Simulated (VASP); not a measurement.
# A VASP study of VN (Uakitite) (PBE + D3(BJ) + U): structure first, properties next, part 4 of 10

What structure does VN (Uakitite) take at this level, and what are its properties? Left out of this account: 1 further run (relaxation: it shows nothing beyond the runs told). The start is a cell from a database of measured crystal structures.

VASP 6.6.1, plane waves and PAW; the level of theory is named at each step.

So far, gap on the k-mesh (eV): step 3 (magnetic order: antiferromagnetic, q = (0, 0, 1/2)) 0.466.

**6. Full relaxation (PBE + D3(BJ) + U)**

This step: PBE with D3(BJ), DFT+U (V d 4 eV), spin-polarised from an antiferromagnetic start; plane waves and PAW (V_sv, N) (VASP 6.6.1).

Properties are meant for the cell that this level of theory prefers, so cell and atoms are relaxed first (ISIF = 3) until forces and stress are small; EDIFFG sets the threshold.

The input, INCAR:

```
SYSTEM = VN
PREC = Accurate
ENCUT = 520
EDIFF = 1E-06
NELM = 100
ISMEAR = 0
SIGMA = 0.05
LREAL = .FALSE.
ALGO = Normal
GGA = PE
IVDW = 12
NBANDS = 26
ISPIN = 2
MAGMOM = 1.76 -1.76 0 0
LDAU = .TRUE.
LDAUTYPE = 2
LDAUL = 2 -1
LDAUU = 4 0
LDAUJ = 0 0
LDAUPRINT = 1
LASPH = .TRUE.
LMAXMIX = 4
LORBIT = 11
LWAVE = .FALSE.
LCHARG = .FALSE.
KPAR = 4
IBRION = 2
NSW = 60
ISIF = 3
EDIFFG = -0.01
```

The input, POSCAR:

```
VN
1.0
    0.0000000000      2.0640000000      2.0640000000
    2.0640000000      0.0000000000      2.0640000000
    4.1280000000      4.1280000000      0.0000000000
V N
2 2
Direct
    0.0000000000      0.0000000000      0.0000000000
    0.0000000000      0.0000000000      0.5000000000
    0.5000000000      0.5000000000      0.2500000000
    0.5000000000      0.5000000000      0.7500000000
```

The input, KPOINTS:

```
Automatic mesh
0
Gamma
9 9 9
0 0 0
```

PAW data sets: V_sv and N (PBE family, release 64).

Run with:

```sh
$ mpirun -np 4 vasp_std
```

The program printed:

```text
[... set-up lines as in an earlier step ...]
 entering main loop
       N       E                     dE             d eps       ncg     rms          rms(c)
DAV:   1     0.440601422749E+03    0.44060E+03   -0.20096E+04  8864   0.160E+03
DAV:   2    -0.858054323209E+01   -0.44918E+03   -0.43288E+03  9012   0.500E+02
DAV:   3    -0.406307257667E+02   -0.32050E+02   -0.31340E+02  9946   0.134E+02
DAV:   4    -0.414311857067E+02   -0.80046E+00   -0.79730E+00 10224   0.202E+01
DAV:   5    -0.414401244771E+02   -0.89388E-02   -0.89315E-02 10262   0.220E+00    0.414E+01
DAV:   6    -0.317825167984E+02    0.96576E+01   -0.71260E+01 10848   0.737E+01    0.149E+01
DAV:   7    -0.311945138137E+02    0.58800E+00   -0.16175E+01  9570   0.378E+01    0.136E+01
DAV:   8    -0.312829996735E+02   -0.88486E-01   -0.20745E+00  9524   0.920E+00    0.527E+00
DAV:   9    -0.315615127215E+02   -0.27851E+00   -0.20770E+00  9888   0.574E+00    0.237E+00
DAV:  10    -0.316754776685E+02   -0.11396E+00   -0.18168E-01  9940   0.361E+00    0.138E+00
DAV:  11    -0.317317934361E+02   -0.56316E-01   -0.66061E-02  9318   0.162E+00    0.802E-01
DAV:  12    -0.317480032102E+02   -0.16210E-01   -0.36490E-02 10268   0.112E+00    0.309E-01
DAV:  13    -0.317512840046E+02   -0.32808E-02   -0.41547E-03 10452   0.496E-01    0.256E-01
DAV:  14    -0.317520205548E+02   -0.73655E-03   -0.24559E-03  9330   0.264E-01    0.108E-01
DAV:  15    -0.317522090272E+02   -0.18847E-03   -0.52206E-04 10016   0.225E-01    0.706E-02
DAV:  16    -0.317522389363E+02   -0.29909E-04   -0.59428E-05 10404   0.644E-02    0.247E-02
DAV:  17    -0.317522407388E+02   -0.18024E-05   -0.68330E-05  9206   0.519E-02    0.134E-02
DAV:  18    -0.317522459801E+02   -0.52414E-05   -0.80205E-06  7520   0.200E-02    0.573E-03
DAV:  19    -0.317522462908E+02   -0.31066E-06   -0.35178E-06  5898   0.132E-02
   1 F= -.33579453E+02 E0= -.33579453E+02  d E =-.335795E+02  mag=    -0.0000
 curvature:   0.00 expect dE= 0.000E+00 dE for cont linesearch  0.000E+00
 trial: gam= 0.00000 g(F)=  0.285E-58 g(S)=  0.124E+01 ort = 0.000E+00 (trialstep = 0.100E+01)
 search vector abs. value=  0.124E+01
 bond charge predicted
       N       E                     dE             d eps       ncg     rms          rms(c)
DAV:   1    -0.534594792285E+02   -0.21707E+02   -0.43144E+02  8840   0.246E+02    0.488E+01
DAV:   2    -0.541142719426E+02   -0.65479E+00   -0.41723E+02 10744   0.168E+02    0.381E+01
DAV:   3    -0.346336860313E+02    0.19481E+02   -0.35043E+01 10616   0.488E+01    0.152E+01
DAV:   4    -0.318280627528E+02    0.28056E+01   -0.28505E+01 10448   0.325E+01    0.878E+00
DAV:   5    -0.320810881598E+02   -0.25303E+00   -0.20066E+00  9300   0.109E+01    0.409E+00
DAV:   6    -0.320184615171E+02    0.62627E-01   -0.97185E-01 10798   0.694E+00    0.213E+00
DAV:   7    -0.320202500094E+02   -0.17885E-02   -0.16468E-01  9024   0.364E+00    0.128E+00
DAV:   8    -0.320189397139E+02    0.13103E-02   -0.20893E-01 10980   0.372E+00    0.683E-01
DAV:   9    -0.320159108905E+02    0.30288E-02   -0.25267E-02  9136   0.165E+00    0.166E-01
DAV:  10    -0.320164995001E+02   -0.58861E-03   -0.43427E-03 11428   0.550E-01    0.167E-01
DAV:  11    -0.320164224376E+02    0.77063E-04   -0.10486E-03 10572   0.287E-01    0.534E-02
DAV:  12    -0.320164249180E+02   -0.24804E-05   -0.17982E-04  9768   0.103E-01    0.271E-02
DAV:  13    -0.320164260765E+02   -0.11585E-05   -0.26757E-05 10030   0.413E-02    0.133E-02
DAV:  14    -0.320164262468E+02   -0.17030E-06   -0.10352E-05  9532   0.225E-02    0.882E-03
DAV:  15    -0.320164255245E+02    0.72232E-06   -0.29911E-06  7018   0.183E-02
   2 F= -.33495066E+02 E0= -.33495066E+02  d E =0.843867E-01  mag=    -0.0000
[...]
3 F= -.33841790E+02 E0= -.33841790E+02  d E =-.262337E+00  mag=     0.0000
[...]
4 F= -.33841917E+02 E0= -.33841917E+02  d E =-.262464E+00  mag=    -0.0000
[...]
5 F= -.33841834E+02 E0= -.33841834E+02  d E =-.262381E+00  mag=    -0.0000
[...]
6 F= -.33842408E+02 E0= -.33842408E+02  d E =-.573572E-03  mag=    -0.0000
[...]
7 F= -.33842426E+02 E0= -.33842426E+02  d E =-.591433E-03  mag=    -0.0000
[...]
8 F= -.33842434E+02 E0= -.33842434E+02  d E =-.842650E-05  mag=     0.0000
 trial-energy change:   -0.000008  1 .order   -0.000015   -0.000303    0.000273
 step:   0.4694(harm=  0.4851)  dis= 0.00000  next Energy=   -33.842502 (dE=-0.762E-04)
 bond charge predicted
       N       E                     dE             d eps       ncg     rms          rms(c)
DAV:   1    -0.321817384612E+02    0.16504E-02   -0.23265E-02  8916   0.172E+00    0.311E-01
DAV:   2    -0.321809034723E+02    0.83499E-03   -0.32076E-03  8944   0.687E-01    0.106E-01
DAV:   3    -0.321807922011E+02    0.11127E-03   -0.34877E-04  8944   0.153E-01    0.526E-02
DAV:   4    -0.321807789928E+02    0.13208E-04   -0.17372E-04  9976   0.105E-01    0.234E-02
DAV:   5    -0.321807779715E+02    0.10213E-05   -0.48638E-06  7804   0.176E-02    0.143E-02
DAV:   6    -0.321807787472E+02   -0.77572E-06   -0.91741E-06  8104   0.235E-02
   9 F= -.33842505E+02 E0= -.33842505E+02  d E =-.790545E-04  mag=     0.0000
 curvature:  -0.24 expect dE=-0.430E-05 dE for cont linesearch -0.424E-05
 trial: gam= 0.00000 g(F)=  0.250E-58 g(S)=  0.177E-04 ort =-0.758E-04 (trialstep = 0.832E+00)
 search vector abs. value=  0.177E-04
 reached required accuracy - stopping structural energy minimisation
```

It took 5 min on 4 MPI ranks of AMD EPYC 7R43, shared host; peak memory 1.1 GiB.

Parts of OUTCAR (step 6):

```text
   NELECT =      36.0000    total number of electrons

 Edisp (eV)   -1.65905

atom =   1  type =  1  l = 2

 onsite density matrix

spin component  1

  0.6233  0.2450 -0.0510  0.2450  0.0000
  0.2450  0.6233 -0.0255 -0.2450  0.0442
 -0.0510 -0.0255  0.2560 -0.0255 -0.0000
  0.2450 -0.2450 -0.0255  0.6233 -0.0442
  0.0000  0.0442 -0.0000 -0.0442  0.2560

spin component  2

  0.0669 -0.0019  0.0048 -0.0019 -0.0000
 -0.0019  0.0669  0.0024  0.0019 -0.0042
  0.0048  0.0024  0.1974  0.0024  0.0000
 -0.0019  0.0019  0.0024  0.0669  0.0042
 -0.0000 -0.0042  0.0000  0.0042  0.1974

 occupancies and eigenvectors

  o =  0.0647  v =  0.0000  0.0000  0.0000  0.0000  0.0000 -0.1703  0.6057  0.0093 -0.7760  0.0434      0.0000  0.0000  0.0000  0.0000  0.0000  0.0000  0.0000  0.0000  0.0000  0.0000
  o =  0.0647  v =  0.0000  0.0000  0.0000  0.0000  0.0000 -0.7977 -0.5464  0.0434 -0.2513 -0.0093      0.0000  0.0000  0.0000  0.0000  0.0000  0.0000  0.0000  0.0000  0.0000  0.0000
  o =  0.0708  v =  0.0000  0.0000  0.0000  0.0000  0.0000 -0.5774  0.5774  0.0000  0.5774  0.0000      0.0000  0.0000  0.0000  0.0000  0.0000  0.0000  0.0000  0.0000  0.0000  0.0000
  o =  0.1332  v = -0.5774  0.5774 -0.0000  0.5774 -0.0000  0.0000  0.0000  0.0000  0.0000  0.0000      0.0000  0.0000  0.0000  0.0000  0.0000  0.0000  0.0000  0.0000  0.0000  0.0000
  o =  0.1976  v =  0.0000  0.0000  0.0000  0.0000  0.0000  0.0000 -0.0313 -0.0000  0.0313  0.9990      0.0000  0.0000  0.0000  0.0000  0.0000  0.0000  0.0000  0.0000  0.0000  0.0000
  o =  0.1976  v =  0.0000  0.0000  0.0000  0.0000  0.0000  0.0362  0.0181  0.9990  0.0181  0.0000      0.0000  0.0000  0.0000  0.0000  0.0000  0.0000  0.0000  0.0000  0.0000  0.0000
  o =  0.2497  v =  0.0007 -0.0707  0.0085  0.0714  0.9949  0.0000  0.0000  0.0000  0.0000  0.0000      0.0000  0.0000  0.0000  0.0000  0.0000  0.0000  0.0000  0.0000  0.0000  0.0000
  o =  0.2497  v =  0.0821  0.0416  0.9949  0.0404 -0.0085  0.0000  0.0000  0.0000  0.0000  0.0000      0.0000  0.0000  0.0000  0.0000  0.0000  0.0000  0.0000  0.0000  0.0000  0.0000
  o =  0.8746  v = -0.3515  0.4585  0.0435 -0.8100  0.0906  0.0000  0.0000  0.0000  0.0000  0.0000      0.0000  0.0000  0.0000  0.0000  0.0000  0.0000  0.0000  0.0000  0.0000  0.0000
  o =  0.8746  v = -0.7324 -0.6706  0.0906 -0.0617 -0.0435  0.0000  0.0000  0.0000  0.0000  0.0000      0.0000  0.0000  0.0000  0.0000  0.0000  0.0000  0.0000  0.0000  0.0000  0.0000

atom =   2  type =  1  l = 2

 onsite density matrix

spin component  1

  0.0669 -0.0019  0.0048 -0.0019  0.0000
 -0.0019  0.0669  0.0024  0.0019 -0.0042
  0.0048  0.0024  0.1974  0.0024  0.0000
 -0.0019  0.0019  0.0024  0.0669  0.0042
  0.0000 -0.0042  0.0000  0.0042  0.1974

spin component  2

  0.6233  0.2450 -0.0510  0.2450 -0.0000
  0.2450  0.6233 -0.0255 -0.2450  0.0442
 -0.0510 -0.0255  0.2560 -0.0255 -0.0000
  0.2450 -0.2450 -0.0255  0.6233 -0.0442
 -0.0000  0.0442 -0.0000 -0.0442  0.2560

 occupancies and eigenvectors

  o =  0.0647  v = -0.7601 -0.1237  0.0413 -0.6364  0.0161  0.0000  0.0000  0.0000  0.0000  0.0000      0.0000  0.0000  0.0000  0.0000  0.0000  0.0000  0.0000  0.0000  0.0000  0.0000
  o =  0.0647  v =  0.2960  0.8063 -0.0161 -0.5102  0.0413  0.0000  0.0000  0.0000  0.0000  0.0000      0.0000  0.0000  0.0000  0.0000  0.0000  0.0000  0.0000  0.0000  0.0000  0.0000
  o =  0.0708  v = -0.5774  0.5774 -0.0000  0.5774  0.0000  0.0000  0.0000  0.0000  0.0000  0.0000      0.0000  0.0000  0.0000  0.0000  0.0000  0.0000  0.0000  0.0000  0.0000  0.0000
  o =  0.1332  v =  0.0000  0.0000  0.0000  0.0000  0.0000 -0.5774  0.5774 -0.0000  0.5774 -0.0000      0.0000  0.0000  0.0000  0.0000  0.0000  0.0000  0.0000  0.0000  0.0000  0.0000
  o =  0.1976  v =  0.0000 -0.0313  0.0000  0.0313  0.9990  0.0000  0.0000  0.0000  0.0000  0.0000      0.0000  0.0000  0.0000  0.0000  0.0000  0.0000  0.0000  0.0000  0.0000  0.0000
  o =  0.1976  v =  0.0362  0.0181  0.9990  0.0181 -0.0000  0.0000  0.0000  0.0000  0.0000  0.0000      0.0000  0.0000  0.0000  0.0000  0.0000  0.0000  0.0000  0.0000  0.0000  0.0000
  o =  0.2497  v =  0.0000  0.0000  0.0000  0.0000  0.0000  0.0014 -0.0704  0.0170  0.0718  0.9948      0.0000  0.0000  0.0000  0.0000  0.0000  0.0000  0.0000  0.0000  0.0000  0.0000
  o =  0.2497  v =  0.0000  0.0000  0.0000  0.0000  0.0000  0.0821  0.0422  0.9948  0.0398 -0.0170      0.0000  0.0000  0.0000  0.0000  0.0000  0.0000  0.0000  0.0000  0.0000  0.0000
  o =  0.8746  v =  0.0000  0.0000  0.0000  0.0000  0.0000 -0.7878 -0.2221  0.0975 -0.5657  0.0245      0.0000  0.0000  0.0000  0.0000  0.0000  0.0000  0.0000  0.0000  0.0000  0.0000
  o =  0.8746  v =  0.0000  0.0000  0.0000  0.0000  0.0000  0.1984  0.7814 -0.0245 -0.5830  0.0975      0.0000  0.0000  0.0000  0.0000  0.0000  0.0000  0.0000  0.0000  0.0000  0.0000

 E-fermi :  10.0039

 spin component 1
 k-point     1 :       0.0000    0.0000    0.0000
  band No.  band energies     occupation
    ...
     14       7.7060      1.00000
     15       7.7063      1.00000
     16       8.9593      1.00000
     17       8.9593      1.00000
     18       9.0396      1.00000
     19      10.4448      0.00000
     20      11.3003      0.00000
     21      11.3005      0.00000
     22      13.2075      0.00000
     23      13.2563      0.00000
    ...

 k-point     2 :       0.1111    0.0000    0.0000
  band No.  band energies     occupation
    ...
     14       7.1014      1.00000
     15       7.4288      1.00000
     16       8.2742      1.00000
     17       8.7052      1.00000
     18       8.7247      1.00000
     19      10.7015      0.00000
     20      12.0375      0.00000
     21      12.1405      0.00000
     22      12.8367      0.00000
     23      13.2788      0.00000
    ...

 Edisp (eV)   -1.66173

  Total      -0.02212    -0.02212    -0.02212    -0.00035     0.00035     0.00035
  in kB      -0.91973    -0.91973    -0.91973    -0.01463     0.01463     0.01463
  external pressure =       -0.92 kB  Pullay stress =        0.00 kB

 POSITION                                       TOTAL-FORCE (eV/Angst)
 -----------------------------------------------------------------------------------
      0.00000      0.00000      0.00000         0.000000     -0.000000      0.000000
      2.12025      2.12025      0.01507         0.000000      0.000000      0.000000
      2.12779      2.12779      2.14286         0.000000      0.000000     -0.000000
      4.24803      4.24803      2.15793        -0.000000     -0.000000      0.000000
 -----------------------------------------------------------------------------------
    total drift:                                0.000000     -0.000000     -0.000000

  FREE ENERGIE OF THE ION-ELECTRON SYSTEM (eV)
  ---------------------------------------------------
  free  energy   TOTEN  =       -33.8425048765 eV

  energy  without entropy=      -33.8425048765  energy(sigma->0) =      -33.84250488

 reached required accuracy - stopping structural energy minimisation

 magnetization (x)
# of ion       s       p       d       tot
------------------------------------------
    1        0.017   0.021   1.780   1.818
    2       -0.017  -0.021  -1.780  -1.818
    3        0.000   0.000   0.000   0.000
    4        0.000   0.000   0.000   0.000
--------------------------------------------------
tot          0.000   0.000   0.000   0.000

[... 7 parts as in an earlier step ...]

[... 10 further parts left out ...]
```

CONTCAR:

```
VN
   1.00000000000000
    -0.0000000000000000    2.1353229044143536    2.1353229044143536
     2.1353229044143536   -0.0000000000000000    2.1353229044143536
     4.2404973431555764    4.2404973431555764    0.0301484656731301
  V               N
     2     2
Direct
     0.0000000000000000    0.0000000000000000    0.0000000000000000
     0.0000000000000000    0.0000000000000000    0.5000000000000000
     0.5000000000000000    0.5000000000000000    0.2500000000000000
     0.5000000000000000    0.5000000000000000    0.7500000000000000
```

The magnetic order is the lowest of the few collinear ones that converged above; longer or canted patterns were not tried. The cell is doubled for it, so bands and modes from the zone boundary of the chemical cell fold onto Γ and the labels are those of the larger cell. After so large a change of volume the plane waves of the start cell no longer fit, so the final stress carries a basis-set error. The run keeps the 12 symmetry operations of its start, so it cannot find a distortion of lower symmetry.

Step by step:

| step | energy less that of the first step (eV) | largest force (eV/Å) | pressure (GPa) | volume (Å³) |
| --- | --- | --- | --- | --- |
| 1 | 0.0000 | 0.0000 | 26.57 | 35.17 |
| 2 | 0.0844 | 0.0000 | -22.07 | 43.13 |
| 3 | -0.2623 | 0.0000 | -0.59 | 38.63 |
| 4 | -0.2625 | 0.0000 | -0.12 | 38.55 |
| 5 | -0.2624 | 0.0000 | 0.32 | 38.48 |
| 6 | -0.2630 | 0.0000 | 0.39 | 38.47 |
| 7 | -0.2630 | 0.0000 | 0.40 | 38.47 |
| 8 | -0.2630 | 0.0000 | -0.36 | 38.59 |
| 9 | -0.2631 | 0.0000 | -0.09 | 38.53 |

| cell as run | before | after | change |
| --- | --- | --- | --- |
| a (Å) | 2.919 | 3.020 | +3.5 % |
| b (Å) | 2.919 | 3.020 | +3.5 % |
| c (Å) | 5.838 | 5.997 | +2.7 % |
| α (°) | 60.00 | 59.76 | -0.4 % |
| β (°) | 60.00 | 59.76 | -0.4 % |
| volume (Å³/atom) | 8.79 | 9.63 | +9.6 % |

Final coordinates:

```xyz
4
Lattice="0.0000 2.1353 2.1353 2.1353 0.0000 2.1353 4.2405 4.2405 0.0301" Properties=species:S:1:pos:R:3 pbc="T T T"
V     0.0000    0.0000    0.0000
V     2.1202    2.1202    0.0151
N     2.1278    2.1278    2.1429
N     4.2480    4.2480    2.1579
```

Numbers from this step:

* irreducible k-points: 85
* symmetry operations: 12
* free energy (TOTEN): -33.84 eV
* Fermi energy: 10.00 eV
* pressure: -0.09197 GPa
* metallic: no
* SCF cycles over all ionic steps: 85
* gap on the k-mesh: 0.8682 eV
* least direct gap on the k-mesh: 1.405 eV

Spin moment in the PAW sphere by atom:

| atom | spin moment in the PAW sphere (μB) |
| --- | --- |
| V1 | 1.82 |
| V2 | -1.82 |
| N3 | 0.00 |
| N4 | 0.00 |

It ends with forces that vanish by symmetry and a pressure of -0.09 GPa.

(Continued in part 5 of 10.)

[Lines on the potential files, build, host, timing and source positions are cut from VASP's logs without a mark.]

[Logs are printed without paths, hosts, clocks, repeated set-up lines and the standing remarks that a program may print on its own settings, such as how far it seeks lower states.]

[Hosts, paths, dates, database ids (printed as entryN), source tags and the programs' standing remarks are cut or masked in the printed files.]

[A measured line is paired with the nearest computed mode of its activity, which favours agreement.]

[In band tables of VASP the shares of atoms and orbitals are scaled to a sum of 1 inside the atoms' spheres.]
